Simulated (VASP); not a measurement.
# TiRh (Pm-3m) in VASP: a series of runs

TiRh is run at these levels: PBEsol; tasks: single point, relaxation of cell and atoms.

Everything below comes from runs of VASP 6.6.1. Logs are shortened: lines on timing, memory, paths and dates and some standing lists are left out, and cuts for length are marked.

## 1. The cell of the first run

Symmetry: Pm-3m, No. 221, cubic system. Conventional cell: a = 3.072 Å, b = 3.072 Å, c = 3.072 Å, α = 90.00°, β = 90.00°, γ = 90.00°. Within 3.5 Å of Ti (site symmetry m-3m) lie 8 Rh at 2.66 Å and 6 Ti at 3.07 Å. Rh (site symmetry m-3m) has 8 Ti at 2.66 Å and 6 Rh at 3.07 Å within 3.5 Å.

## 2. Single point, PBEsol

INCAR

```
SYSTEM = TiRh
PREC     = Accurate       ! precision mode
ENCUT    = 520            ! plane-wave cutoff, eV
EDIFF    = 1E-6           ! SCF threshold, eV
ISMEAR   = -1             ! smearing method
SIGMA    = 0.1            ! smearing width, eV
LREAL    = .FALSE.        ! projectors in reciprocal space
LASPH    = .TRUE.         ! aspherical terms in the spheres
NELM     = 80             ! most SCF steps
ALGO     = Normal         ! electronic algorithm
ISIF     = 2              ! what is computed and relaxed
LWAVE    = .FALSE.        ! write WAVECAR
LCHARG   = .FALSE.        ! write CHGCAR
GGA      = PS             ! functional
NBANDS   = 20             ! bands
```

KPOINTS

```
regular mesh
0
G
  15 15 15
  0 0 0
```

POSCAR

```
TiRh
1.0
    3.0719033267      0.0000000000      0.0000000000
    0.0000000000      3.0719033267      0.0000000000
    0.0000000000      0.0000000000      3.0719033267
Ti Rh
1 1
Direct
    0.5000000000      0.5000000000      0.5000000000
    0.0000000000      0.0000000000      0.0000000000
```

Potentials or basis: VASP PAW PBE potentials, release 64 (Ti_sv, Rh_pv).

On the command line:

```console
$ cat potpaw_PBE.64/Ti_sv/POTCAR potpaw_PBE.64/Rh_pv/POTCAR > POTCAR
$ mpirun -np 1 vasp_std > vasp.out
```

OUTCAR:

```text
SYSTEM = TiRh
   PREC = Accurate
   ENCUT = 520
   EDIFF = 1E-6
   ISMEAR = -1
   LREAL = .FALSE.
   LASPH = .TRUE.
   NELM = 80
   ISIF = 2
   GGA = PS

 ion  position               nearest neighbor table
   1  0.500  0.500  0.500-   2 2.66   2 2.66   2 2.66   2 2.66   2 2.66   2 2.66   2 2.66   2 2.66

   2  0.000  0.000  0.000-   1 2.66   1 2.66   1 2.66   1 2.66   1 2.66   1 2.66   1 2.66   1 2.66

  LATTYP: Found a simple cubic cell.
 ALAT       =     3.0719033267

  Lattice vectors:

 A1 = (   3.0719033267,   0.0000000000,   0.0000000000)
 A2 = (   0.0000000000,   3.0719033267,   0.0000000000)
 A3 = (   0.0000000000,   0.0000000000,   3.0719033267)

Analysis of symmetry for initial positions (statically):
=====================================================================
 Subroutine PRICEL returns:
 Original cell was already a primitive cell.

 Routine SETGRP: Setting up the symmetry group for a
 simple cubic supercell.

 Subroutine GETGRP returns: Found 48 space group operations
 (whereof 48 operations were pure point group operations)
 out of a pool of 48 trial point group operations.

The static configuration has the point symmetry O_h .

Analysis of symmetry for dynamics (positions and initial velocities):
=====================================================================
 Subroutine PRICEL returns:
 Original cell was already a primitive cell.

 Routine SETGRP: Setting up the symmetry group for a
 simple cubic supercell.

 Subroutine GETGRP returns: Found 48 space group operations
 (whereof 48 operations were pure point group operations)
 out of a pool of 48 trial point group operations.

The dynamic configuration has the point symmetry O_h .

 Subroutine INISYM returns: Found 48 space group operations
 (whereof 48 operations are pure point group operations),
 and found     1 'primitive' translations

----------------------------------------------------------------------------------------

                                     Primitive cell

  volume of cell :      28.9883

  direct lattice vectors                    reciprocal lattice vectors
     3.071903327  0.000000000  0.000000000     0.325531078  0.000000000  0.000000000
     0.000000000  3.071903327  0.000000000     0.000000000  0.325531078  0.000000000
     0.000000000  0.000000000  3.071903327     0.000000000  0.000000000  0.325531078

  length of vectors
     3.071903327  3.071903327  3.071903327     0.325531078  0.325531078  0.325531078

  position of ions in fractional coordinates (direct lattice)
     0.500000000  0.500000000  0.500000000
     0.000000000  0.000000000  0.000000000

  ion indices of the primitive-cell ions
   primitive index   ion index
                 1           1
                 2           2

----------------------------------------------------------------------------------------

 KPOINTS: regular mesh

Automatic generation of k-mesh.
 Grid dimensions read from file:
 generate k-points for:   15   15   15

 Generating k-lattice:

  Cartesian coordinates                     Fractional coordinates (reciprocal lattice)
     0.021702072  0.000000000  0.000000000     0.066666667  0.000000000  0.000000000
     0.000000000  0.021702072  0.000000000     0.000000000  0.066666667  0.000000000
     0.000000000  0.000000000  0.021702072     0.000000000  0.000000000  0.066666667

  Length of vectors
     0.021702072  0.021702072  0.021702072

  Shift w.r.t. Gamma in fractional coordinates (k-lattice)
     0.000000000  0.000000000  0.000000000

 Subroutine IBZKPT returns following result:
 ===========================================

 Found    120 irreducible k-points:

 Following reciprocal coordinates:
            Coordinates               Weight
  0.000000  0.000000  0.000000      1.000000
  0.066667  0.000000  0.000000      6.000000
  0.133333  0.000000  0.000000      6.000000
  0.200000  0.000000  0.000000      6.000000
  0.266667  0.000000  0.000000      6.000000
  0.333333  0.000000  0.000000      6.000000
[... 16 lines left out ...]
  0.266667  0.200000  0.000000     24.000000
  0.333333  0.200000  0.000000     24.000000
 [... further k-points ...]
   k-points           NKPTS =    120   k-points in BZ     NKDIM =    120   number of bands    NBANDS=     20
   number of dos      NEDOS =    301   number of ions     NIONS =      2
   total plane-waves  NPLWV =  13824
   dimension x,y,z NGX =    24 NGY =   24 NGZ =   24
   dimension x,y,z NGXF=    48 NGYF=   48 NGZF=   48
   ions per type =               1   1
   NGX,Y,Z   is equivalent  to a cutoff of  12.99, 12.99, 12.99 a.u.
   NGXF,Y,Z  is equivalent  to a cutoff of  25.98, 25.98, 25.98 a.u.
 SYSTEM =  TiRh
   PREC   = accura    normal or accurate (medium, high low for compatibility)
   ISTART =      0    job   : 0-new  1-cont  2-samecut
   ICHARG =      2    charge: 1-file 2-atom 10-const
   ISPIN  =      1    spin polarized calculation?
   LNONCOLLINEAR =      F non collinear calculations
   LSORBIT =      F    spin-orbit coupling
   LASPH  =      T    aspherical Exc in radial PAW
   ENCUT  =  520.0 eV  38.22 Ry    6.18 a.u.   5.71  5.71  5.71*2*pi/ulx,y,z
   NELM   =     80;   NELMIN=  2; NELMDL= -5     # of ELM steps
   EDIFF  = 0.1E-05   stopping-criterion for ELM
   LREAL  =      F    real-space projection
   EDIFFG = 0.1E-04   stopping-criterion for IOM
   NSW    =      0    number of steps for IOM
   IBRION =     -1    ionic relax: 0-MD 1-quasi-New 2-CG
   NFREE  =      0    steps in history (QN), initial steepest desc. (CG)
   ISIF   =      2    stress and relaxation
   ISYM   =      2    0-nonsym 1-usesym 2-fastsym
   POTIM  = 0.5000    time-step for ionic-motion
   TEBEG  =    0.0;   TEEND  =   0.0 temperature during run
   PSTRESS=    0.0 pullay stress
   NELECT =      27.0000    total number of electrons
   NUPDOWN=      -1.0000    fix difference up-down
   EMIN   =  10.00;   EMAX   =-10.00  energy-range for DOS
   EFERMI =   0.00;   METHOD = LEGACY
   ISMEAR =    -1;   SIGMA  =   0.10  broadening in eV -4-tet -1-fermi 0-gaus
   EFERMI_NEDOS =   21; number of points for ismear=-14 and -15
   IALGO  =     38    algorithm
   IMIX   =      4    mixing-type and parameters
     AMIX     =   0.40;   BMIX     =  1.00
     AMIX_MAG =   1.60;   BMIX_MAG =  1.00
  volume/ion in A,a.u.               =      14.49        97.81
  Fermi-wavevector in a.u.,A,eV,Ry     =   1.598779  3.021255 34.777791  2.556096
  Thomas-Fermi vector in A             =   2.696176
   LORBIT       =      0    0 simple, 1 ext, 2 COOP (PROOUT), +10 PAW based schemes
   GGA     = PS    functional components
   LHFCALC =     F    Hartree Fock is set to
   AEXX    =    0.0000 exact exchange contribution
   IVDW    =     0    specifies the selected vdW correction
   LEPSILON=     F    determine dielectric tensor
   LRPA    =     F    only Hartree local field effects (RPA)
 non-spin polarized calculation
  energy-cutoff  :      520.00
  volume of cell :       28.99
 maximum number of plane-waves:       804
 NGX is ok and might be reduce to    24
   NGX = 11   NGY = 11   NGZ = 11

 number of electron      27.0000016 magnetization

 Free energy of the ion-electron system (eV)
  ---------------------------------------------------
  ext. energy  EPLUGINS =         0.00000000
  ---------------------------------------------------
  free energy    TOTEN  =       -17.96612653 eV

  energy without entropy =      -17.87683163  energy(sigma->0) =      -17.92147908

 E-fermi :  11.1564     XC(G=0): -13.2077

 val. band max:       11.1561374297   @ k =   0.4667   0.4667   0.2000
 cond. band min:      11.1577560307   @ k =   0.4000   0.4000   0.3333
 fundamental gap:      0.0016186011
 Fermi energy:        11.1563903816

 k-point     1 :       0.0000    0.0000    0.0000
  band No.  band energies     occupation
      1     -46.1435      2.00000
      2     -35.6827      2.00000
      3     -35.6827      2.00000
      4     -35.6827      2.00000
      5     -22.3688      2.00000
      6     -22.3688      2.00000
[... 12 lines left out ...]
     19      19.9042      0.00000
     20      19.9042      0.00000

 k-point     2 :       0.0667    0.0000    0.0000
  band No.  band energies     occupation
      1     -46.1427      2.00000
      2     -35.6866      2.00000
      3     -35.6822      2.00000
      4     -35.6822      2.00000
      5     -22.3795      2.00000
      6     -22.3686      2.00000
[... 12 lines left out ...]
     19      19.5395      0.00000
     20      20.1587      0.00000

 k-point     3 :       0.1333    0.0000    0.0000
  band No.  band energies     occupation
      1     -46.1405      2.00000
      2     -35.6975      2.00000
      3     -35.6808      2.00000
      4     -35.6808      2.00000
      5     -22.4097      2.00000
      6     -22.3680      2.00000
[... 12 lines left out ...]
     19      18.6231      0.00000
     20      20.8522      0.00000

 k-point     4 :       0.2000    0.0000    0.0000
  band No.  band energies     occupation
      1     -46.1373      2.00000
      2     -35.7136      2.00000
      3     -35.6787      2.00000
      4     -35.6787      2.00000
      5     -22.4538      2.00000
      6     -22.3671      2.00000
[... 12 lines left out ...]
     19      17.4627      0.00000
     20      21.8507      0.00000

 k-point     5 :       0.2667    0.0000    0.0000
  band No.  band energies     occupation
      1     -46.1336      2.00000
      2     -35.7320      2.00000
      3     -35.6764      2.00000
      4     -35.6764      2.00000
      5     -22.5042      2.00000
      6     -22.3662      2.00000
[... 12 lines left out ...]
     19      16.2938      0.00000
     20      23.0441      0.00000
[... 353 lines left out ...]
      6     -22.3964      2.00000
[... 12 lines left out ...]
     19      14.4298      0.00000
     20      24.2371      0.00000

 k-point    22 :       0.2000    0.2000    0.0000
  band No.  band energies     occupation
      1     -46.1302      2.00000
      2     -35.7154      2.00000
      3     -35.7080      2.00000
      4     -35.6751      2.00000
      5     -22.4569      2.00000
      6     -22.4350      2.00000
[... 12 lines left out ...]
     19      18.0854      0.00000
     20      19.9117      0.00000

 k-point    23 :       0.2667    0.2000    0.0000
  band No.  band energies     occupation
      1     -46.1260      2.00000
      2     -35.7320      2.00000
      3     -35.7098      2.00000
      4     -35.6729      2.00000
      5     -22.4951      2.00000
      6     -22.4389      2.00000
[... 12 lines left out ...]
     19      17.1363      0.00000
     20      20.3927      0.00000

 k-point    24 :       0.3333    0.2000    0.0000
  band No.  band energies     occupation
      1     -46.1219      2.00000
      2     -35.7503      2.00000
      3     -35.7092      2.00000
      4     -35.6708      2.00000
      5     -22.5381      2.00000
      6     -22.4359      2.00000
[... 12 lines left out ...]
     19      15.9808      0.00000
     20      21.2167      0.00000

 [... further k-points ...]

------------------------ aborting loop because EDIFF is reached ----------------------------------------

  FORCE on cell =-STRESS in cart. coord.  units (eV):
  Direction    XX          YY          ZZ          XY          YZ          ZX
  --------------------------------------------------------------------------------------
  -------------------------------------------------------------------------------------
  Total       -0.0188220     -0.0188220     -0.0188220     -0.0000000     -0.0000000      0.0000000
  in kB       -1.0402906     -1.0402906     -1.0402906     -0.0000000     -0.0000000      0.0000000
  external PRESSURE =      -1.0402906 kB  Pullay stress =       0.0000000 kB

 VOLUME and BASIS-vectors are now :
 -----------------------------------------------------------------------------
  energy-cutoff  :      520.00
  volume of cell :       28.99
      direct lattice vectors                 reciprocal lattice vectors
     3.071903327  0.000000000  0.000000000     0.325531078  0.000000000  0.000000000
     0.000000000  3.071903327  0.000000000     0.000000000  0.325531078  0.000000000
     0.000000000  0.000000000  3.071903327     0.000000000  0.000000000  0.325531078

 POSITION                                       TOTAL-FORCE (eV/Angst)
 -----------------------------------------------------------------------------------
      1.53595      1.53595      1.53595         0.000000      0.000000      0.000000
      0.00000      0.00000      0.00000         0.000000      0.000000      0.000000
 -----------------------------------------------------------------------------------
    total drift:                                0.000000      0.000000     -0.000000

  FREE ENERGIE OF THE ION-ELECTRON SYSTEM (eV)
  ---------------------------------------------------
  free  energy   TOTEN  =       -17.9661265314 eV

  energy  without entropy=      -17.8768316338  energy(sigma->0) =      -17.92147908
```

Run time: 47 s. Hardware: 1 thread of Intel Xeon Platinum 8259CL at 2.50GHz (Skylake/Cascade Lake), shared host; peak memory 0.19 GiB.

What came out:

| Item | Value |
| --- | --- |
| Free energy | -17.9661 eV |
| Pressure | -0.1 GPa |

Caveat: the PAW data sets were made with another functional, which shifts forces and pressure a little.

(Continued in part 2 of 2.)
